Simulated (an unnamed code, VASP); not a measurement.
# Ti2AlN: VASP beside the unnamed code, part 2 of 2

Wanted: the spread between two codes on one cell, functional and k mesh. The structure shown comes from an earlier run, which isn't shown and may have moved the atoms alone.

VASP 6.6.1 and the unnamed code.

So far: Starting point; the unnamed code: elastic constants, PBEsol.

### 3. VASP: elastic constants, PBEsol

Level of this step: PBEsol, no spin polarisation; plane waves and PAW (Ti_sv, Al, N) (VASP).

The same cell, functional, mesh and smearing now go to VASP, with its own data sets.

Lines of VASP's logs that name or quote its potential files are left out.

INCAR reads:

```
SYSTEM = Ti2AlN
PREC = Accurate
ENCUT = 600
EDIFF = 1E-08
NELM = 120
ISMEAR = 0
SIGMA = 0.05
LREAL = .FALSE.
ALGO = Normal
GGA = PS
NBANDS = 40
LASPH = .TRUE.
LORBIT = 11
LWAVE = .FALSE.
LCHARG = .FALSE.
ISIF = 3
IBRION = 6
NFREE = 2
POTIM = 0.015
NSW = 1
GGA_COMPAT = .FALSE.
KPAR = 2
```

POSCAR reads:

```
Ti2AlN
1.0
    2.9622272823      0.0000000000      0.0000000000
   -1.4811136411      2.5653640782      0.0000000000
    0.0000000000      0.0000000000     13.5434971485
Ti Al N
4 2 2
Direct
    0.3333333333      0.6666666667      0.0851088212
    0.6666666667      0.3333333333      0.5851088212
    0.6666666667      0.3333333333      0.9148911788
    0.3333333333      0.6666666667      0.4148911788
    0.3333333333      0.6666666667      0.7500000000
    0.6666666667      0.3333333333      0.2500000000
    0.0000000000      0.0000000000      0.0000000000
    0.0000000000      0.0000000000      0.5000000000
```

KPOINTS reads:

```
Automatic mesh
0
Gamma
9 9 2
0 0 0
```

The projector-augmented-wave data sets are Ti_sv, Al and N (PBE family, release 64).

Launch:

```console
$ mpirun -np 2 vasp_std
```

Numbers of over 12 decimals in the logs are rounded to 6 here.

Output:

```text
[banner, memory and clock lines left out]
running    2 mpi-ranks, on    1 nodes
 distrk:  each k-point on    1 cores,    2 groups
 distr:  one band on    1 cores,    1 groups

 POSCAR found type information on POSCAR TiAlN
 POSCAR found :  3 types and       8 ions
|                                                                             |
|               ----> ADVICE to this user running VASP <----                  |
|                                                                             |
|     You enforced a specific xc type in the INCAR file but a different       |
|     [... a line on the potential file left out ...]
|     I HOPE YOU KNOW WHAT YOU ARE DOING!                                     |
|                                                                             |

 LDA part: xc-table for (Slater+PW92), standard interpolation
 POSCAR, INCAR and KPOINTS ok, starting setup
 FFT: planning ... GRIDC
 FFT: planning ... GRID_SOFT
 FFT: planning ... GRID
 WAVECAR not read
 entering main loop
       N       E                     dE             d eps       ncg     rms          rms(c)
DAV:   1     0.878218255742E+03    0.87822E+03   -0.33879E+04  1920   0.206E+03
DAV:   2     0.588201472011E+02   -0.81940E+03   -0.79565E+03  1936   0.603E+02
DAV:   3    -0.689889097277E+02   -0.12781E+03   -0.12407E+03  2944   0.197E+02
DAV:   4    -0.810306897470E+02   -0.12042E+02   -0.11961E+02  2800   0.590E+01
DAV:   5    -0.818250442553E+02   -0.79435E+00   -0.79244E+00  3008   0.137E+01    0.310E+01
DAV:   6    -0.692705735321E+02    0.12554E+02   -0.95985E+01  2696   0.677E+01    0.995E+00
DAV:   7    -0.690737751741E+02    0.19680E+00   -0.13532E+01  2800   0.199E+01    0.652E+00
DAV:   8    -0.690218258104E+02    0.51949E-01   -0.88938E-01  2800   0.569E+00    0.153E+00
DAV:   9    -0.690138836917E+02    0.79421E-02   -0.23076E-01  2776   0.242E+00    0.958E-01
DAV:  10    -0.690158505601E+02   -0.19669E-02   -0.30069E-02  2648   0.122E+00    0.423E-01
DAV:  11    -0.690164187088E+02   -0.56815E-03   -0.76217E-03  2904   0.598E-01    0.933E-02
DAV:  12    -0.690165002492E+02   -0.81540E-04   -0.62823E-04  2736   0.224E-01    0.422E-02
DAV:  13    -0.690164835711E+02    0.16678E-04   -0.27310E-04  2880   0.969E-02    0.118E-02
DAV:  14    -0.690164817072E+02    0.18639E-05   -0.18606E-05  2736   0.305E-02    0.328E-03
DAV:  15    -0.690164821030E+02   -0.39572E-06   -0.42914E-06  2816   0.118E-02    0.258E-03
DAV:  16    -0.690164820504E+02    0.52588E-07   -0.20374E-07  2400   0.332E-03    0.112E-03
DAV:  17    -0.690164820354E+02    0.15020E-07   -0.83281E-08  2184   0.139E-03    0.900E-05
DAV:  18    -0.690164820500E+02   -0.14677E-07   -0.35394E-09  1440   0.550E-04    0.588E-05
DAV:  19    -0.690164820480E+02    0.20573E-08   -0.11519E-09  1512   0.278E-04
   1 F= -.69016482E+02 E0= -.69012321E+02  d E =-.832168E-02
[... from here on, the cycles between the ionic steps are left out ...]
   2 F= -.68994650E+02 E0= -.68990632E+02  d E =-.803675E-02
  19 F= -.69016165E+02 E0= -.69012004E+02  d E =-.832128E-02
  20 F= -.69015489E+02 E0= -.69011357E+02  d E =-.826404E-02
  21 F= -.69015489E+02 E0= -.69011357E+02  d E =-.826398E-02
  22 F= -.69014544E+02 E0= -.69010383E+02  d E =-.832322E-02
  23 F= -.69014544E+02 E0= -.69010383E+02  d E =-.832322E-02
  24 F= -.69014943E+02 E0= -.69010804E+02  d E =-.827781E-02
 Finite differences progress:
  Degree of freedom:  12/ 12
  Displacement:        1/  2
  Total:              23/ 24
 bond charge predicted
       N       E                     dE             d eps       ncg     rms          rms(c)
DAV:   1    -0.690104412309E+02    0.45016E-02   -0.36249E+00  1920   0.689E+00    0.397E-01
DAV:   2    -0.690162772009E+02   -0.58360E-02   -0.61799E-02  2744   0.184E+00    0.467E-01
DAV:   3    -0.690153396581E+02    0.93754E-03   -0.63033E-03  3072   0.845E-01    0.331E-01
DAV:   4    -0.690161562489E+02   -0.81659E-03   -0.78293E-03  2632   0.517E-01    0.307E-01
DAV:   5    -0.690156618126E+02    0.49444E-03   -0.21203E-02  2680   0.471E-01    0.193E-01
DAV:   6    -0.690154164193E+02    0.24539E-03   -0.65529E-03  2680   0.837E-01    0.150E-01
DAV:   7    -0.690149531220E+02    0.46330E-03   -0.16820E-03  2688   0.511E-01    0.302E-02
DAV:   8    -0.690149449723E+02    0.81498E-05   -0.80176E-05  2632   0.673E-02    0.157E-02
DAV:   9    -0.690149428146E+02    0.21577E-05   -0.16277E-05  3240   0.342E-02    0.468E-03
DAV:  10    -0.690149427704E+02    0.44169E-07   -0.35790E-06  3056   0.159E-02    0.132E-03
DAV:  11    -0.690149427992E+02   -0.28721E-07   -0.42782E-07  2552   0.579E-03    0.762E-04
DAV:  12    -0.690149427954E+02    0.37335E-08   -0.34547E-08  1896   0.169E-03
  25 F= -.69014943E+02 E0= -.69010804E+02  d E =-.827776E-02
 Finite differences progress:
  Degree of freedom:  12/ 12
  Displacement:        2/  2
  Total:              24/ 24
```

From OUTCAR (step 3):

```text
ion  position               nearest neighbor table
   1  0.333  0.667  0.085-   7 2.06   7 2.06   7 2.06   6 2.81   6 2.81   6 2.81   3 2.87   3 2.87
                             3 2.87
   2  0.667  0.333  0.585-   8 2.06   8 2.06   8 2.06   5 2.81   5 2.81   5 2.81   4 2.87   4 2.87
                             4 2.87
   3  0.667  0.333  0.915-   7 2.06   7 2.06   7 2.06   5 2.81   5 2.81   5 2.81   1 2.87   1 2.87
                             1 2.87
   4  0.333  0.667  0.415-   8 2.06   8 2.06   8 2.06   6 2.81   6 2.81   6 2.81   2 2.87   2 2.87
                             2 2.87
   5  0.333  0.667  0.750-   2 2.81   3 2.81   2 2.81   3 2.81   2 2.81   3 2.81
   6  0.667  0.333  0.250-   1 2.81   4 2.81   1 2.81   4 2.81   1 2.81   4 2.81
   7  0.000  0.000  0.000-   1 2.06   3 2.06   1 2.06   3 2.06   3 2.06   1 2.06
   8  0.000  0.000  0.500-   2 2.06   4 2.06   4 2.06   2 2.06   2 2.06   4 2.06

  LATTYP: Found a hexagonal cell.
 ALAT       =     2.9622272823
 C/A-ratio  =     4.5720654959

 Subroutine GETGRP returns: Found 24 space group operations
 (whereof 12 operations were pure point group operations)

The static configuration has the point symmetry D_3d.
 The point group associated with its full space group is D_6h.

 Found     24 irreducible k-points:

   k-points           NKPTS =     24   k-points in BZ     NKDIM =     24   number of bands    NBANDS=     40

   dimension x,y,z NGX =    24 NGY =   24 NGZ =  108
   dimension x,y,z NGXF=    48 NGYF=   48 NGZF=  216

   ENCUT  =  600.0 eV  44.10 Ry    6.64 a.u.   5.92  5.92 27.05*2*pi/ulx,y,z

   NELECT =      64.0000    total number of electrons

 k-points in reciprocal lattice and weights: Automatic mesh
   0.00000000  0.00000000  0.00000000       0.006
   0.11111111  0.00000000  0.00000000       0.037
   0.22222222  0.00000000  0.00000000       0.037
   0.33333333  0.00000000  0.00000000       0.037
   0.44444444  0.00000000  0.00000000       0.037
   0.11111111  0.11111111  0.00000000       0.037
   0.22222222  0.11111111  0.00000000       0.074
   0.33333333  0.11111111  0.00000000       0.074
   0.44444444  0.11111111  0.00000000       0.037
[...]
0.33333333  0.22222222  0.50000000       0.074
   0.33333333  0.33333333  0.50000000       0.012

 average (electrostatic) potential at core
       1 -71.4045       2 -71.4067       3 -71.4066       4 -71.4035       5 -70.2167
       6 -70.2096       7 -60.3941       8 -60.3934

 E-fermi :   9.1739

 k-point     1 :       0.0000    0.0000    0.0000
  band No.  band energies     occupation
    ...
     25       4.7764      2.00000
     26       4.7764      2.00000
     27       6.0055      2.00000
     28       7.0905      2.00000
     29       8.6671      2.00000
     30       9.2050      0.37878
     31       9.6534      0.00000
     32       9.6534      0.00000
     33       9.6705      0.00000
     34       9.6705      0.00000
    ...

 k-point     2 :       0.1111    0.0000    0.0000
  band No.  band energies     occupation
    ...
     27       6.3956      2.00000
     28       7.0694      2.00000
     29       8.7447      2.00000
     30       9.1519      1.46671
     31       9.1685      1.12127
     32       9.3653      0.00000
     33       9.8395      0.00000
     34       9.8634      0.00000
     35      10.0891      0.00000
     36      10.4673      0.00000
    ...

 k-point     3 :       0.2222    0.0000    0.0000
  band No.  band energies     occupation
    ...
     27       6.7783      2.00000
     28       7.2509      2.00000
     29       8.1967      2.00000
     30       8.3389      2.00000
     31       8.9200      2.00000
     32       9.3733      0.00000
     33       9.7388      0.00000
     34      10.2291      0.00000
     35      10.2739      0.00000
     36      10.2925      0.00000
    ...

   1 f  =   18.531291 THz   116.435537 2PiTHz  618.137342 cm-1    76.639228 meV
             X         Y         Z           dx          dy          dz
     -0.000000  1.710243  1.152671    -0.164816   -0.063601    0.000000
      1.481114  0.855121  7.924420    -0.164816   -0.063601   -0.000000
      1.481114  0.855121 12.390826    -0.164816   -0.063601    0.000000
     -0.000000  1.710243  5.619077    -0.164816   -0.063601    0.000000
     -0.000000  1.710243 10.157623    -0.005425   -0.002094    0.000000
      1.481114  0.855121  3.385874    -0.005425   -0.002094    0.000000
      0.000000  0.000000  0.000000     0.617119    0.238141   -0.000000
      0.000000  0.000000  6.771749     0.617119    0.238141    0.000000

   2 f  =   18.531291 THz   116.435537 2PiTHz  618.137342 cm-1    76.639228 meV
             X         Y         Z           dx          dy          dz
     -0.000000  1.710243  1.152671     0.063601   -0.164816   -0.000000
      1.481114  0.855121  7.924420     0.063601   -0.164816   -0.000000
      1.481114  0.855121 12.390826     0.063601   -0.164816    0.000000
     -0.000000  1.710243  5.619077     0.063601   -0.164816   -0.000000
     -0.000000  1.710243 10.157623     0.002094   -0.005425    0.000000
      1.481114  0.855121  3.385874     0.002094   -0.005425   -0.000000
      0.000000  0.000000  0.000000    -0.238141    0.617119    0.000000
      0.000000  0.000000  6.771749    -0.238141    0.617119    0.000000

   3 f  =   18.458906 THz   115.980725 2PiTHz  615.722816 cm-1    76.339865 meV
             X         Y         Z           dx          dy          dz
     -0.000000  1.710243  1.152671    -0.163802   -0.063209   -0.000000
      1.481114  0.855121  7.924420     0.163802    0.063209    0.000000
      1.481114  0.855121 12.390826    -0.163802   -0.063209   -0.000000
     -0.000000  1.710243  5.619077     0.163802    0.063209    0.000000
     -0.000000  1.710243 10.157623     0.000000    0.000000    0.000000
      1.481114  0.855121  3.385874     0.000000    0.000000   -0.000000
      0.000000  0.000000  0.000000     0.617683    0.238358    0.000000
      0.000000  0.000000  6.771749    -0.617683   -0.238358   -0.000000

   4 f  =   18.458906 THz   115.980725 2PiTHz  615.722816 cm-1    76.339865 meV
             X         Y         Z           dx          dy          dz
     -0.000000  1.710243  1.152671     0.063209   -0.163802   -0.000000
      1.481114  0.855121  7.924420    -0.063209    0.163802   -0.000000
      1.481114  0.855121 12.390826     0.063209   -0.163802    0.000000
     -0.000000  1.710243  5.619077    -0.063209    0.163802    0.000000
     -0.000000  1.710243 10.157623     0.000000    0.000000   -0.000000
      1.481114  0.855121  3.385874    -0.000000   -0.000000    0.000000
      0.000000  0.000000  0.000000    -0.238358    0.617683   -0.000000
      0.000000  0.000000  6.771749     0.238358   -0.617683    0.000000

   5 f  =   16.621727 THz   104.437390 2PiTHz  554.441126 cm-1    68.741908 meV
             X         Y         Z           dx          dy          dz
     -0.000000  1.710243  1.152671    -0.000000    0.000000    0.179855
      1.481114  0.855121  7.924420     0.000000    0.000000   -0.179855
      1.481114  0.855121 12.390826    -0.000000    0.000000    0.179855
     -0.000000  1.710243  5.619077     0.000000    0.000000   -0.179855
     -0.000000  1.710243 10.157623     0.000000    0.000000    0.000000
      1.481114  0.855121  3.385874     0.000000    0.000000    0.000000
      0.000000  0.000000  0.000000     0.000000   -0.000000   -0.659776
      0.000000  0.000000  6.771749    -0.000000   -0.000000    0.659776

   6 f  =   16.309187 THz   102.473643 2PiTHz  544.015916 cm-1    67.449347 meV
             X         Y         Z           dx          dy          dz
     -0.000000  1.710243  1.152671    -0.000000    0.000000    0.181078
      1.481114  0.855121  7.924420     0.000000   -0.000000    0.181078
      1.481114  0.855121 12.390826    -0.000000    0.000000    0.181078
     -0.000000  1.710243  5.619077     0.000000   -0.000000    0.181078
     -0.000000  1.710243 10.157623     0.000000    0.000000   -0.007669
      1.481114  0.855121  3.385874     0.000000    0.000000   -0.007669
      0.000000  0.000000  0.000000     0.000000   -0.000000   -0.659062
      0.000000  0.000000  6.771749    -0.000000    0.000000   -0.659062

   7 f  =   10.670688 THz    67.045912 2PiTHz  355.935848 cm-1    44.130401 meV
             X         Y         Z           dx          dy          dz
     -0.000000  1.710243  1.152671    -0.000000    0.000000   -0.500000
      1.481114  0.855121  7.924420     0.000000    0.000000   -0.500000
      1.481114  0.855121 12.390826     0.000000    0.000000    0.500000
     -0.000000  1.710243  5.619077    -0.000000    0.000000    0.500000
     -0.000000  1.710243 10.157623     0.000000    0.000000    0.000000
      1.481114  0.855121  3.385874     0.000000    0.000000   -0.000000
      0.000000  0.000000  0.000000     0.000000   -0.000000   -0.000000
      0.000000  0.000000  6.771749    -0.000000   -0.000000    0.000000

   8 f  =   10.358386 THz    65.083656 2PiTHz  345.518549 cm-1    42.838821 meV
             X         Y         Z           dx          dy          dz
     -0.000000  1.710243  1.152671    -0.000000    0.000000    0.205324
      1.481114  0.855121  7.924420    -0.000000   -0.000000    0.205324
      1.481114  0.855121 12.390826    -0.000000    0.000000    0.205324
     -0.000000  1.710243  5.619077    -0.000000   -0.000000    0.205324
     -0.000000  1.710243 10.157623     0.000000    0.000000   -0.633433
      1.481114  0.855121  3.385874     0.000000   -0.000000   -0.633433
      0.000000  0.000000  0.000000     0.000000    0.000000    0.120197
      0.000000  0.000000  6.771749     0.000000    0.000000    0.120197

   9 f  =   10.177958 THz    63.949997 2PiTHz  339.500142 cm-1    42.092634 meV
             X         Y         Z           dx          dy          dz
     -0.000000  1.710243  1.152671    -0.000000    0.000000   -0.395363
      1.481114  0.855121  7.924420     0.000000   -0.000000    0.395363
      1.481114  0.855121 12.390826    -0.000000    0.000000    0.395363
     -0.000000  1.710243  5.619077     0.000000   -0.000000   -0.395363
     -0.000000  1.710243 10.157623     0.000000   -0.000000   -0.432870
      1.481114  0.855121  3.385874     0.000000   -0.000000    0.432870
      0.000000  0.000000  0.000000     0.000000    0.000000    0.000000
      0.000000  0.000000  6.771749     0.000000    0.000000    0.000000

  10 f  =    7.482716 THz    47.015290 2PiTHz  249.596530 cm-1    30.946012 meV
             X         Y         Z           dx          dy          dz
     -0.000000  1.710243  1.152671     0.000000    0.000000   -0.306086
      1.481114  0.855121  7.924420    -0.000000   -0.000000    0.306086
      1.481114  0.855121 12.390826    -0.000000   -0.000000    0.306086
     -0.000000  1.710243  5.619077     0.000000    0.000000   -0.306086
     -0.000000  1.710243 10.157623     0.000000    0.000000    0.559127
      1.481114  0.855121  3.385874    -0.000000   -0.000000   -0.559127
      0.000000  0.000000  0.000000    -0.000000   -0.000000    0.000000
      0.000000  0.000000  6.771749     0.000000    0.000000    0.000000

  11 f  =    7.115464 THz    44.707776 2PiTHz  237.346315 cm-1    29.427179 meV
             X         Y         Z           dx          dy          dz
     -0.000000  1.710243  1.152671     0.423433    0.163395    0.000000
      1.481114  0.855121  7.924420    -0.423433   -0.163395   -0.000000
      1.481114  0.855121 12.390826    -0.423433   -0.163395   -0.000000
     -0.000000  1.710243  5.619077     0.423433    0.163395    0.000000
    [... 145 further lines ...]
      0.000000  0.000000  0.000000    -0.035785   -0.223347    0.000000
      0.000000  0.000000  6.771749    -0.035785   -0.223347    0.000000

 ELASTIC MODULI CONTR FROM IONIC RELAXATION (kBar)
 Direction    XX          YY          ZZ          XY          YZ          ZX
 --------------------------------------------------------------------------------
 XX        -325.5971    -74.9975   -255.1666     -0.0000      0.0000     -0.0000
 YY         -74.9975   -325.5971   -255.1666     -0.0000     -0.0000     -0.0000
 ZZ        -255.1666   -255.1666   -325.0667     -0.0000     -0.0000     -0.0000
 XY          -0.0000     -0.0000     -0.0000   -125.2998     -0.0000     -0.0000
 YZ           0.0000     -0.0000     -0.0000     -0.0000   -177.6947     -0.0000
 ZX          -0.0000     -0.0000     -0.0000     -0.0000     -0.0000   -177.6944
 --------------------------------------------------------------------------------

 TOTAL ELASTIC MODULI (kBar)
 Direction    XX          YY          ZZ          XY          YZ          ZX
 --------------------------------------------------------------------------------
 XX        3113.1755    868.1361    920.3203      0.0000      0.0000     -0.0000
 YY         868.1361   3113.1755    920.3203      0.0000     -0.0000     -0.0000
 ZZ         920.3203    920.3203   3054.2289      0.0000     -0.0000     -0.0000
 XY           0.0000      0.0000      0.0000   1122.5197     -0.0000     -0.0000
 YZ           0.0000     -0.0000     -0.0000     -0.0000   1227.6882      0.0000
 ZX          -0.0000     -0.0000     -0.0000     -0.0000      0.0000   1227.6886
 --------------------------------------------------------------------------------

 total charge
# of ion       s       p       d       tot
------------------------------------------
    1        2.193   6.214   2.008  10.416
    2        2.193   6.214   2.008  10.416
    3        2.193   6.214   2.008  10.416
    4        2.193   6.214   2.008  10.416
    5        0.428   0.383   0.000   0.810
    6        0.428   0.383   0.000   0.810
    7        1.249   2.491   0.000   3.739
    8        1.249   2.491   0.000   3.739
--------------------------------------------------
tot         12.125  30.604   8.032  50.762

[... 2 further parts left out ...]
```

This run has no spin polarisation, so a moment on Ti, if there is one, isn't seen.

Levels, forces or a CONTCAR printed for this step are those of its last displaced cell, not of the structure at rest.

### 4. Side by side

Known differences besides the potentials themselves: the cutoff is 420 eV in the unnamed code and 600 eV in VASP; the unnamed code makes its cores anew for this functional, VASP keeps those of its PBE data sets; VASP takes each elastic constant from one size of strain, the unnamed code from those that its log lists. Total energies have different zeros and are not compared.

Compared:

| quantity | unnamed code | VASP | difference |
| --- | --- | --- | --- |
| C11 (GPa) | 308.0 | 311.3 | -1.07 % |
| C22 (GPa) | 308.0 | 311.3 | -1.07 % |
| C33 (GPa) | 307.1 | 305.4 | +0.54 % |
| C12 (GPa) | 89.7 | 86.8 | +3.36 % |
| C13 (GPa) | 92.9 | 92.0 | +0.94 % |
| C23 (GPa) | 92.9 | 92.0 | +0.94 % |
| C44 (GPa) | 122.6 | 122.8 | -0.14 % |
| C55 (GPa) | 122.6 | 122.8 | -0.14 % |
| C66 (GPa) | 109.1 | 112.2 | -2.79 % |

### 5. Results

```
difference in C12 (elastic constants, PBEsol) : 3.4 %
```

What this shows: The difference in C12 is 3.4 % (elastic constants, PBEsol), within the 5 % picked in this series as the mark of a large difference. How closely two codes agree says nothing of how well the functional describes the real material.

[Lines on the potential files, build, host, timing and source positions are cut from VASP's logs without a mark.]

[Logs are printed without paths, hosts, clocks, repeated set-up lines and the standing remarks that a program may print on its own settings, such as how far it seeks lower states.]

[Hosts, paths, dates, database ids (printed as entryN), source tags and the programs' standing remarks are cut or masked in the printed files.]

[VASP runs that did not converge can be left out without a line of their own.]
